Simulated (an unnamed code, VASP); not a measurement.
**PbF2 (Fluorocronite): VASP beside the unnamed code**

Wanted: the spread between two codes on one cell, functional and k mesh. The cell is taken from a series of runs on this material, whose earlier steps may have relaxed, scaled, displaced or heated it; both programs get it as it stands.

Method: plane waves, with VASP 6.6.1 beside it; PBE with D3(BJ), in the unnamed code.

## 1. Set-up

The structure is cubic, space group Fm-3m (No. 225). Conventional cell: a = 5.962 Å, b = 5.962 Å, c = 5.962 Å, α = 90.00°, β = 90.00°, γ = 90.00°. Pb has 8 F at 2.58 Å nearest. Nearest to F lie 4 Pb at 2.58 Å. Farther neighbours and most contacts between anions are not listed.

Coordinates:

```
Pb F
1.0
     0.00000    2.98113    2.98113
     2.98113    0.00000    2.98113
     2.98113    2.98113    0.00000
Pb F
1 2
Direct
  0.00000 0.00000 0.00000
  0.25000 0.25000 0.25000
  0.75000 0.75000 0.75000
```

## 2. VASP: relaxation of cell and atoms, PBE with D3(BJ)

The relaxed volume is the usual yardstick between codes: in a stiff, nearly cubic crystal its relative difference is about their pressure difference at one cell divided by the bulk modulus.

Lines of VASP's logs that name or quote its potential files are left out.

Contents of INCAR:

```
ALGO = Normal
EDIFF = 1E-6
EDIFFG = -0.001
ENCUT = 600
GGA = PE
IBRION = 2
ISIF = 3
ISMEAR = 0
IVDW = 12
LASPH = True
LCHARG = False
LREAL = False
LWAVE = False
NELM = 60
NSW = 80
PREC = Accurate
SIGMA = 0.01
```

Contents of POSCAR:

```
PbF2
1.0
    0.0000000000      2.9811326750      2.9811326750
    2.9811326750      0.0000000000      2.9811326750
    2.9811326750      2.9811326750      0.0000000000
Pb F
1 2
Direct
    0.0000000000      0.0000000000      0.0000000000
    0.2500000000      0.2500000000      0.2500000000
    0.7500000000      0.7500000000      0.7500000000
```

Contents of KPOINTS:

```
k-points
0
Gamma
  6 6 6
```

Potentials, in the order of the species: Pb_d and F (PBE family, release 64).

Command:

```
$ mpirun -np 1 vasp_std > vasp.out
```

Numbers of over 12 decimals in the logs are rounded to 6 here.

Output:

```text
[banner, memory and clock lines left out]
POSCAR found type information on POSCAR PbF
 POSCAR found :  2 types and       3 ions
 LDA part: xc-table for (Slater+PW92), standard interpolation
 POSCAR, INCAR and KPOINTS ok, starting setup
 FFT: planning ... GRIDC
 FFT: planning ... GRID_SOFT
 FFT: planning ... GRID
 WAVECAR not read
 entering main loop
N       E                     dE             d eps       ncg     rms          rms(c)
DAV:   1     0.316840216562E+03    0.31684E+03   -0.16247E+04   586   0.196E+03
DAV:   2     0.100876946408E+02   -0.30675E+03   -0.29656E+03   662   0.482E+02
DAV:   3    -0.154576018085E+02   -0.25545E+02   -0.25186E+02   660   0.153E+02
DAV:   4    -0.162867586164E+02   -0.82916E+00   -0.82803E+00   600   0.278E+01
DAV:   5    -0.163174383534E+02   -0.30680E-01   -0.30677E-01   660   0.544E+00    0.802E+00
DAV:   6    -0.143619570420E+02    0.19555E+01   -0.10422E+01   734   0.270E+01    0.273E+00
DAV:   7    -0.143551687290E+02    0.67883E-02   -0.46217E-01   586   0.472E+00    0.156E+00
DAV:   8    -0.143508671263E+02    0.43016E-02   -0.10310E-01   584   0.399E+00    0.492E-01
DAV:   9    -0.143484458729E+02    0.24213E-02   -0.20205E-02   664   0.110E+00    0.102E-01
DAV:  10    -0.143496165107E+02   -0.11706E-02   -0.16042E-03   576   0.439E-01    0.284E-02
DAV:  11    -0.143496058296E+02    0.10681E-04   -0.11716E-04   624   0.111E-01    0.115E-02
DAV:  12    -0.143496165717E+02   -0.10742E-04   -0.48178E-05   638   0.726E-02    0.109E-02
DAV:  13    -0.143496145934E+02    0.19783E-05   -0.17820E-05   706   0.457E-02    0.188E-03
DAV:  14    -0.143496146119E+02   -0.18485E-07   -0.72536E-07   360   0.704E-03
   1 F= -.14802152E+02 E0= -.14802152E+02  d E =-.148022E+02
[...]
2 F= -.14802284E+02 E0= -.14802284E+02  d E =-.131753E-03
[...]
3 F= -.14802286E+02 E0= -.14802286E+02  d E =-.133462E-03
       N       E                     dE             d eps       ncg     rms          rms(c)
DAV:   1    -0.143483324806E+02   -0.65357E-04   -0.16325E-04   718   0.191E-01    0.175E-02
DAV:   2    -0.143483271182E+02    0.53624E-05   -0.24176E-05   566   0.531E-02    0.388E-03
DAV:   3    -0.143483266073E+02    0.51086E-06   -0.13275E-06   292   0.212E-02
   4 F= -.14802286E+02 E0= -.14802286E+02  d E =-.133046E-03
[... lines that VASP prints between these steps are left out, but for these:]
 ZBRENT: interpolating
 reached required accuracy - stopping structural energy minimisation
```

From OUTCAR (step 2):

```text
 ion  position               nearest neighbor table
   1  0.000  0.000  0.000-   3 2.58   3 2.58   3 2.58   2 2.58   3 2.58   2 2.58   2 2.58   2 2.58

   2  0.250  0.250  0.250-   1 2.58   1 2.58   1 2.58   1 2.58
   3  0.750  0.750  0.750-   1 2.58   1 2.58   1 2.58   1 2.58

----------------------------------------------------------------------------------------

  volume of cell :      52.9876

  direct lattice vectors                    reciprocal lattice vectors
     0.000000000  2.981132675  2.981132675    -0.167721485  0.167721485  0.167721485
     2.981132675  0.000000000  2.981132675     0.167721485 -0.167721485  0.167721485
     2.981132675  2.981132675  0.000000000     0.167721485  0.167721485 -0.167721485

 Following reciprocal coordinates:
            Coordinates               Weight
  0.000000  0.000000  0.000000      1.000000
  0.166667  0.000000  0.000000      8.000000
  0.333333  0.000000  0.000000      8.000000
  0.500000  0.000000  0.000000      4.000000
  0.166667  0.166667  0.000000      6.000000
  0.333333  0.166667  0.000000     24.000000
  0.500000  0.166667  0.000000     24.000000
 -0.333333  0.166667  0.000000     24.000000
 -0.166667  0.166667  0.000000     12.000000
  0.333333  0.333333  0.000000      6.000000
  0.500000  0.333333  0.000000     24.000000
 -0.333333  0.333333  0.000000     12.000000
  0.500000  0.500000  0.000000      3.000000
  0.500000  0.333333  0.166667     24.000000
 -0.333333  0.333333  0.166667     24.000000
[...]
17       8.7814      0.00000
     18      13.6714      0.00000

 k-point     6 :       0.3333    0.1667    0.0000
  band No.  band energies     occupation
      1     -19.1146      2.00000
      2     -18.8116      2.00000
      3     -12.6809      2.00000
      4     -12.6784      2.00000
      5     -12.6568      2.00000
      6     -12.6421      2.00000
      7     -12.5800      2.00000
      8      -3.9622      2.00000
      9      -1.2398      2.00000
     10      -1.1874      2.00000
     11      -0.3253      2.00000
     12      -0.2182      2.00000
     13      -0.0112      2.00000
     14       1.1019      2.00000
     15       6.8907      0.00000
     16       8.9397      0.00000
     17       9.1273      0.00000
     18      13.2715      0.00000

 k-point     7 :       0.5000    0.1667    0.0000
  band No.  band energies     occupation
      1     -19.0025      2.00000
      2     -18.9120      2.00000
      3     -12.6828      2.00000
      4     -12.6804      2.00000
      5     -12.6324      2.00000
      6     -12.6247      2.00000
      7     -12.5283      2.00000
      8      -4.2778      2.00000
      9      -1.3884      2.00000
     10      -1.1727      2.00000
     11      -0.6335      2.00000
     12      -0.1099      2.00000
     13      -0.0985      2.00000
     14       1.6396      2.00000
     15       6.9389      0.00000
     16       8.7855      0.00000
     17       9.3943      0.00000
     18      13.0037      0.00000

 k-point     8 :      -0.3333    0.1667    0.0000
  band No.  band energies     occupation
      1     -19.0365      2.00000
      2     -18.8813      2.00000
      3     -12.6804      2.00000
      4     -12.6803      2.00000
      5     -12.6482      2.00000
      6     -12.6178      2.00000
      7     -12.5444      2.00000
      8      -4.1928      2.00000
      9      -1.3201      2.00000
     10      -0.9266      2.00000
     11      -0.8836      2.00000
     12      -0.2730      2.00000
     13       0.0343      2.00000
     14       1.5428      2.00000
     15       7.0461      0.00000
     16       8.6927      0.00000
     17       9.3181      0.00000
     18      13.5103      0.00000

------------------------ aborting loop because EDIFF is reached ----------------------------------------

 Edisp (eV)   -0.45396

 E8    (eV) :    -0.1956

  FORCE on cell =-STRESS in cart. coord.  units (eV):
  Direction    XX          YY          ZZ          XY          YZ          ZX
  --------------------------------------------------------------------------------------
  augment   157.66136   157.66136   157.66136    -0.00005    -0.00005    -0.00005
  -------------------------------------------------------------------------------------
  Total       0.00281     0.00281     0.00281    -0.00000     0.00000    -0.00000
  in kB       0.08526     0.08526     0.08526    -0.00000     0.00000    -0.00000
  external pressure =        0.09 kB  Pullay stress =        0.00 kB

 VOLUME and BASIS-vectors are now :
 -----------------------------------------------------------------------------
  energy-cutoff  :      600.00
  volume of cell :       52.82
      direct lattice vectors                 reciprocal lattice vectors
     0.000000000  2.977943781  2.977943781    -0.167901088  0.167901088  0.167901088
     2.977943781  0.000000000  2.977943781     0.167901088 -0.167901088  0.167901088
     2.977943781  2.977943781  0.000000000     0.167901088  0.167901088 -0.167901088

 POSITION                                       TOTAL-FORCE (eV/Angst)
 -----------------------------------------------------------------------------------
      0.00000      0.00000      0.00000         0.000000      0.000000     -0.000000
      1.48897      1.48897      1.48897         0.000000      0.000000      0.000000
      4.46692      4.46692      4.46692        -0.000000     -0.000000     -0.000000
 -----------------------------------------------------------------------------------
    total drift:                                0.000000      0.000000      0.000000

  FREE ENERGIE OF THE ION-ELECTRON SYSTEM (eV)
  ---------------------------------------------------
  free  energy   TOTEN  =       -14.8022855111 eV

  energy  without entropy=      -14.8022855111  energy(sigma->0) =      -14.80228551

 reached required accuracy - stopping structural energy minimisation

[... 8 further parts left out ...]
```

CONTCAR:

```
PbF2
   1.00000000000000
     0.0000000000000000    2.9779437808279035    2.9779437808279035
     2.9779437808279035    0.0000000000000000    2.9779437808279035
     2.9779437808279035    2.9779437808279035    0.0000000000000000
  Pb              F
     1     2
Direct
     0.0000000000000000    0.0000000000000000    0.0000000000000000
     0.2500000000000000    0.2500000000000000    0.2500000000000000
     0.7500000000000000    0.7500000000000000    0.7500000000000000
```

## 3. The unnamed code: relaxation of cell and atoms, PBE with D3(BJ)

The unnamed code runs on its default PAW (the set named soft_2) files.

The same cell, functional and mesh now go to the unnamed code, which takes its cutoff from its data sets.

Contents of input.yaml:

```yaml
crystal:
  lattice:
    - [0.0, 2.981132675, 2.981132675]
    - [2.981132675, 0.0, 2.981132675]
    - [2.981132675, 2.981132675, 0.0]
  atoms:
    - { symbol: Pb, position: [0.0, 0.0, 0.0] }
    - { symbol: F, position: [0.25, 0.25, 0.25] }
    - { symbol: F, position: [0.75, 0.75, 0.75] }
kpoints:
  mp_grid: { grid: [6, 6, 6] }
hamiltonian:
  xc: pbe
  dispersion: d3bj
scf:
  occupations: { method: fixed }
output:
  forces: true
  stress: true
  eigenvalues: true
relax:
  adjacent_minimum: "off"
  f_tol: 0.001
  max_steps: 60
  cell: { stress_tol: 0.01 }
```

Command:

```
$ dft run input.yaml --threads 4 --pin off --max-ram 7168MiB --backend cpu --events-out ev --progress --plain --runs-dir out
```

Output:

```text
Engine: dft, aarch64-unknown-linux-gnu
Pseudopotentials: kind: paw
Pseudopotential: Pb, paw, valence charge 14, recommended cutoff 420 eV (normal), Pb.paw
Pseudopotential: F, paw, valence charge 7, recommended cutoff 420 eV (normal), F.paw
Functional definition: PBE
  parameter kappa = 0.804
  parameter beta = 0.066725
  exchange = pbe_x(kappa = kappa, mu = beta*pi^2/3)
  correlation = pbe_c(beta = beta)
Crystal: 3 atoms, lattice volume = 52.988 Å³
Basis set: ecut = 420 eV, 1037 PW (Γ), exchange–correlation on 60×60×60 points (8 copies of the dense FFT grid, shifted against one another)
Bands: 18, of which v1, the nominal top of the filled ones, is band 14 counted from 1 (13 counted from 0)
Symmetry: 48 space group operations
Space group: Fm-3m (ITA 225), of the structure as read, at distance tolerance 3.8e-5 Å
k-points: 16 of 216
Non-local potential: Pb, projectors of the file, l = 0: 2, l = 1: 2, l = 2: 2, l = 3: 2
Non-local potential: F, projectors of the file, l = 0: 2, l = 1: 2, l = 2: 1
PAW form: soft (Blöchl's): semilocal exchange-correlation on the pseudo side does not see the compensation charge
PAW one-centre angular grid: Pb, 590 points (default); XC on 64 Gauss nodes
PAW one-centre angular grid: F, 110 points (default); XC on 64 Gauss nodes
Initial density: superposition of atomic densities (neutral atoms: chi_scale 0, normalization atom), corrected by the library's trained network
Initial wavefunctions: pseudopotential atomic-orbital guess
Functional: x = pbe(κ = 0.804, μ = 0.219515), c = pbe(β = 0.066725)
SCF iter   1: F=—  HF=-13525.160962 eV  |F-HF|=—  |Δ(HF+E_count)|=         —  Δρ=4.67e-4  dr2=5.07e-5  ethr=1.77e-3  ⟨swp⟩=4.9  Hψ=1221  notcnv=0  defer=26
preconditioner: auto → none  [insulator: Δε(μ)=4.437 eV  Ē_g=17.073 eV  n_scr=14 (ndim 8)  ℏωp=27.0 eV  f_vac=0.138  ε∞_Penn≈3.5]
SCF iter   2: F=—  HF=-13525.160217 eV  |F-HF|=—  |Δ(HF+E_count)|=   7.45e-4  Δρ=4.42e-4  dr2=4.31e-5  ethr=1.81e-7  ⟨swp⟩=3.2  Hψ=795  notcnv=0  defer=25
SCF iter   3: F=—  HF=-13525.160234 eV  |F-HF|=—  |Δ(HF+E_count)|=   1.66e-5  Δρ=2.07e-4  dr2=4.50e-6  ethr=1.54e-7  ⟨swp⟩=2.1  Hψ=398  notcnv=0  defer=25
SCF iter   4: F=—  HF=-13525.160282 eV  |F-HF|=—  |Δ(HF+E_count)|=   4.84e-5  Δρ=7.12e-5  dr2=1.06e-6  ethr=1.61e-8  ⟨swp⟩=2.0  Hψ=494  notcnv=0  defer=26
SCF iter   5: F=—  HF=-13525.160288 eV  |F-HF|=—  |Δ(HF+E_count)|=   5.50e-6  Δρ=3.96e-5  dr2=4.51e-7  ethr=3.78e-9  ⟨swp⟩=2.0  Hψ=512  notcnv=0  defer=26
SCF iter   6: F=-13525.160287 eV  HF=-13525.160287 eV  |F-HF|=2.26e-10  |Δ(HF+E_count)|=   1.80e-7  Δρ=6.42e-6  dr2=8.51e-9  ethr=3.57e-10  ⟨swp⟩=7.8  Hψ=1494  notcnv=0
SCF 1 converged in 6 iterations: F = -13525.160287 eV  dr2 = 8.51e-9
  greatest PAW one-centre occupation: 0.984 electrons in one spin orbital (limit 2), on the Pb atom at site 0 (counted from 0), in its partial waves of l = 2
relax step   1: F+E_penalty+E_count = -13525.16028739 eV  Δ(F+E_penalty+E_count) = +0.000e0 eV  max|allowed force component| = 9.252e-18 eV/Å  Δτ_max = 0.0000 Å  P = +0.010 GPa  Ω = 52.988 Å³  (6 SCF iters, dr2 threshold 1.00e-7 eV, accepted)
Initial density: handed on by an earlier stage of this run
Initial wavefunctions: pseudopotential atomic-orbital guess (no wavefunctions were taken with the density)
iter 1 solved again at ethr=3.01e-8 eV; its pass at ethr=3.10e-3 eV (dr2=8.42e-6 eV) is discarded
SCF iter   1: F=—  HF=-13525.160318 eV  |F-HF|=—  |Δ(HF+E_count)|=         —  Δρ=7.12e-6  dr2=1.09e-8  ethr=3.01e-8  ⟨swp⟩=3.0  Hψ=2068  notcnv=0  defer=25
preconditioner: auto → none  [insulator: Δε(μ)=4.441 eV  Ē_g=17.075 eV  n_scr=14 (ndim 8)  ℏωp=27.0 eV  f_vac=0.138  ε∞_Penn≈3.5]
SCF iter   2: F=—  HF=-13525.160287 eV  |F-HF|=—  |Δ(HF+E_count)|=   3.06e-5  Δρ=2.61e-6  dr2=3.00e-9  ethr=3.91e-11  ⟨swp⟩=2.2  Hψ=516  notcnv=0  defer=25
SCF iter   3: F=—  HF=-13525.160287 eV  |F-HF|=—  |Δ(HF+E_count)|=  6.09e-10  Δρ=1.57e-6  dr2=3.84e-10  ethr=1.07e-11  ⟨swp⟩=2.1  Hψ=494  notcnv=0  defer=25
SCF iter   4: F=—  HF=-13525.160287 eV  |F-HF|=—  |Δ(HF+E_count)|=  8.60e-10  Δρ=5.06e-7  dr2=3.43e-11  ethr=1.37e-12  ⟨swp⟩=2.0  Hψ=449  notcnv=0  defer=25
SCF iter   5: F=-13525.160287 eV  HF=-13525.160287 eV  |F-HF|=1.46e-11  |Δ(HF+E_count)|=  2.80e-10  Δρ=7.49e-8  dr2=1.03e-12  ethr=1.00e-12  ⟨swp⟩=7.8  Hψ=1706  notcnv=0
SCF 2 converged in 5 iterations: F = -13525.160287 eV  dr2 = 1.03e-12
relax step   2: F+E_penalty+E_count = -13525.16028740 eV  Δ(F+E_penalty+E_count) = -4.680e-9 eV  max|allowed force component| = 3.392e-17 eV/Å  Δτ_max = 0.0000 Å  P = +0.010 GPa  Ω = 52.988 Å³  stress off target by 9.54e-3 GPa  SCF on the basis re-selected at this cell (its energy is not comparable with the rows above)  (5 SCF iters)
basis re-selected at this cell: Δ(F+E_penalty+E_count) = -4.680e-9 eV, ΔP = -0.000 GPa vs the last step (what re-selecting the basis moved, of the pressure what is left beyond the Pulay correction that the steps carried, after the strain that the cell walked since its last selection, with what the two solves' SCF thresholds leave and, on support functions, any second-order correction that the steps lacked; it is no m [...]
SCF converged after 5 iterations
Free energy (F): -13525.160287 eV
Harris-Foulkes:  -13525.160287 eV  (|F-HF|=1.46e-11)
Internal energy: -13525.160287 eV  (E = F + TS)
E sigma→0 (E₀):  -13525.160287 eV
Fermi energy:    4.740311 eV
--- Per-component energies (eV) ---
  E_band       = -128.474422
  E_kinetic    = 698.020339
  E_local      = -2273.252240  (includes V_loc(G=0)·N_el)
  E_nonlocal   = 496.936239
  E_hartree    = 873.215630
  E_xc         = -381.644354
  E_vxc        = -338.131231  (∫ρ·V_xc dr)
  E_paw        = -10801.681561  (= ΣΔE_a)
  E_vpaw       = -458.482905  (= ΣTr[D̂ρ^β])
  E_aug_tail   = 0.004123  (compensation charges beyond the density's cutoff)
  E_ewald      = -2136.305801
  E_disp       = -0.452662  (pairwise vdW)
  E_smearing   = -0.000000  (= −TS)
  E_closure    = -0.000000  (closes the sum)
  Σ components = -13525.160287   (vs F -13525.160287, Δ=0.00e0)
--- Forces (eV/Å), atoms counted from 1 ---
  atom   1  Pb     0.00000000    -0.00000000    -0.00000000
  atom   2  F     -0.00000000     0.00000000     0.00000000
  atom   3  F     -0.00000000     0.00000000     0.00000000
  max |Σ_I F_I| component: 1.02e-16 eV/Å
--- Stress (GPa, compression-positive) ---
        0.009539      -0.000000      -0.000000
       -0.000000       0.009539      -0.000000
       -0.000000       0.000000       0.009539
  P = ⅓ Tr σ = 0.0095 GPa (0.095 kbar)
--- Band table (eV; the first three rows and the last of 16) ---
  k-point 0: bands = [... 10 lower, 2.3912, 2.8829, 2.8829, 2.8829, 11.5178, 11.5178, 11.5178, 15.3593]
  k-point 1: bands = [... 10 lower, 2.3423, 2.8406, 2.8406, 3.4921, 10.7290, 11.7273, 11.7273, 16.7366]
  k-point 2: bands = [... 10 lower, 2.2465, 2.7560, 2.7560, 4.3618, 9.9806, 12.1548, 12.1548, 17.9031]
  k-point 15: bands = [... 10 lower, 2.6997, 3.2425, 3.3428, 4.7249, 9.9993, 11.6261, 12.2844, 14.6110]
--- Relaxed structure (1 steps of the walk, 1 accepted, 1 SCFs on fresh bases) ---
  F+E_penalty+E_count = -13525.16028740 eV   max|allowed force component| = 3.392e-17 eV/Å   (the final SCF, on the basis selected at the relaxed cell)
  cell:  # Å, volume = 52.9876 Å³
    - [0.0, 2.981132675, 2.981132675]
    - [2.981132675, 0.0, 2.981132675]
    - [2.981132675, 2.981132675, 0.0]
  atoms:
    - { symbol: Pb, position: [0.0, 0.0, 0.0] }
    - { symbol: F, position: [0.25, 0.25, 0.25] }
    - { symbol: F, position: [0.750000, 0.750000, 0.750000] }
```

Wall time 0.88 s (4 threads of Arm Neoverse V1, shared host); peak memory 0.38 GiB.

In the SCF lines HF is the Harris–Foulkes energy and dr2 the Hartree energy of the density residual, in eV; the loop may stop once dr2 is under the threshold and the program's other checks hold. Hψ counts applications of the Hamiltonian.

## 4. Differences

Known differences besides the potentials themselves: fixed occupations in the unnamed code, narrow Gaussian smearing in VASP; the cutoff is 420 eV in the unnamed code and 600 eV in VASP; the unnamed code adds a Pulay correction to the stress that steers its cell, VASP none. Total energies have different zeros and are not compared.

The two programs side by side:

```csv
quantity,unnamed code,VASP,difference
volume (Å³),52.99,52.82,+0.32 %
"edge a after relaxation, in the typed setting (Å)",4.216,4.211,+0.11 %
```

## 5. Outcome

| Quantity | Value |
| --- | --- |
| difference in volume (relaxation of cell and atoms, PBE with D3(BJ)) | 0.32 % |

The difference in volume is 0.32 % (relaxation of cell and atoms, PBE with D3(BJ)), within the 1.2 % picked in this series as the mark of a large difference, as far as the stopping tolerances let one tell. Such differences can come from data sets, numerical settings and the points named under the comparisons, not from the functional's error against experiment.

[Lines on the potential files, build, host, timing and source positions are cut from VASP's logs without a mark.]

[Logs are printed without paths, hosts, clocks, repeated set-up lines and the standing remarks that a program may print on its own settings, such as how far it seeks lower states.]

[Hosts, paths, dates, database ids (printed as entryN), source tags and the programs' standing remarks are cut or masked in the printed files.]

[VASP runs that did not converge can be left out without a line of their own.]
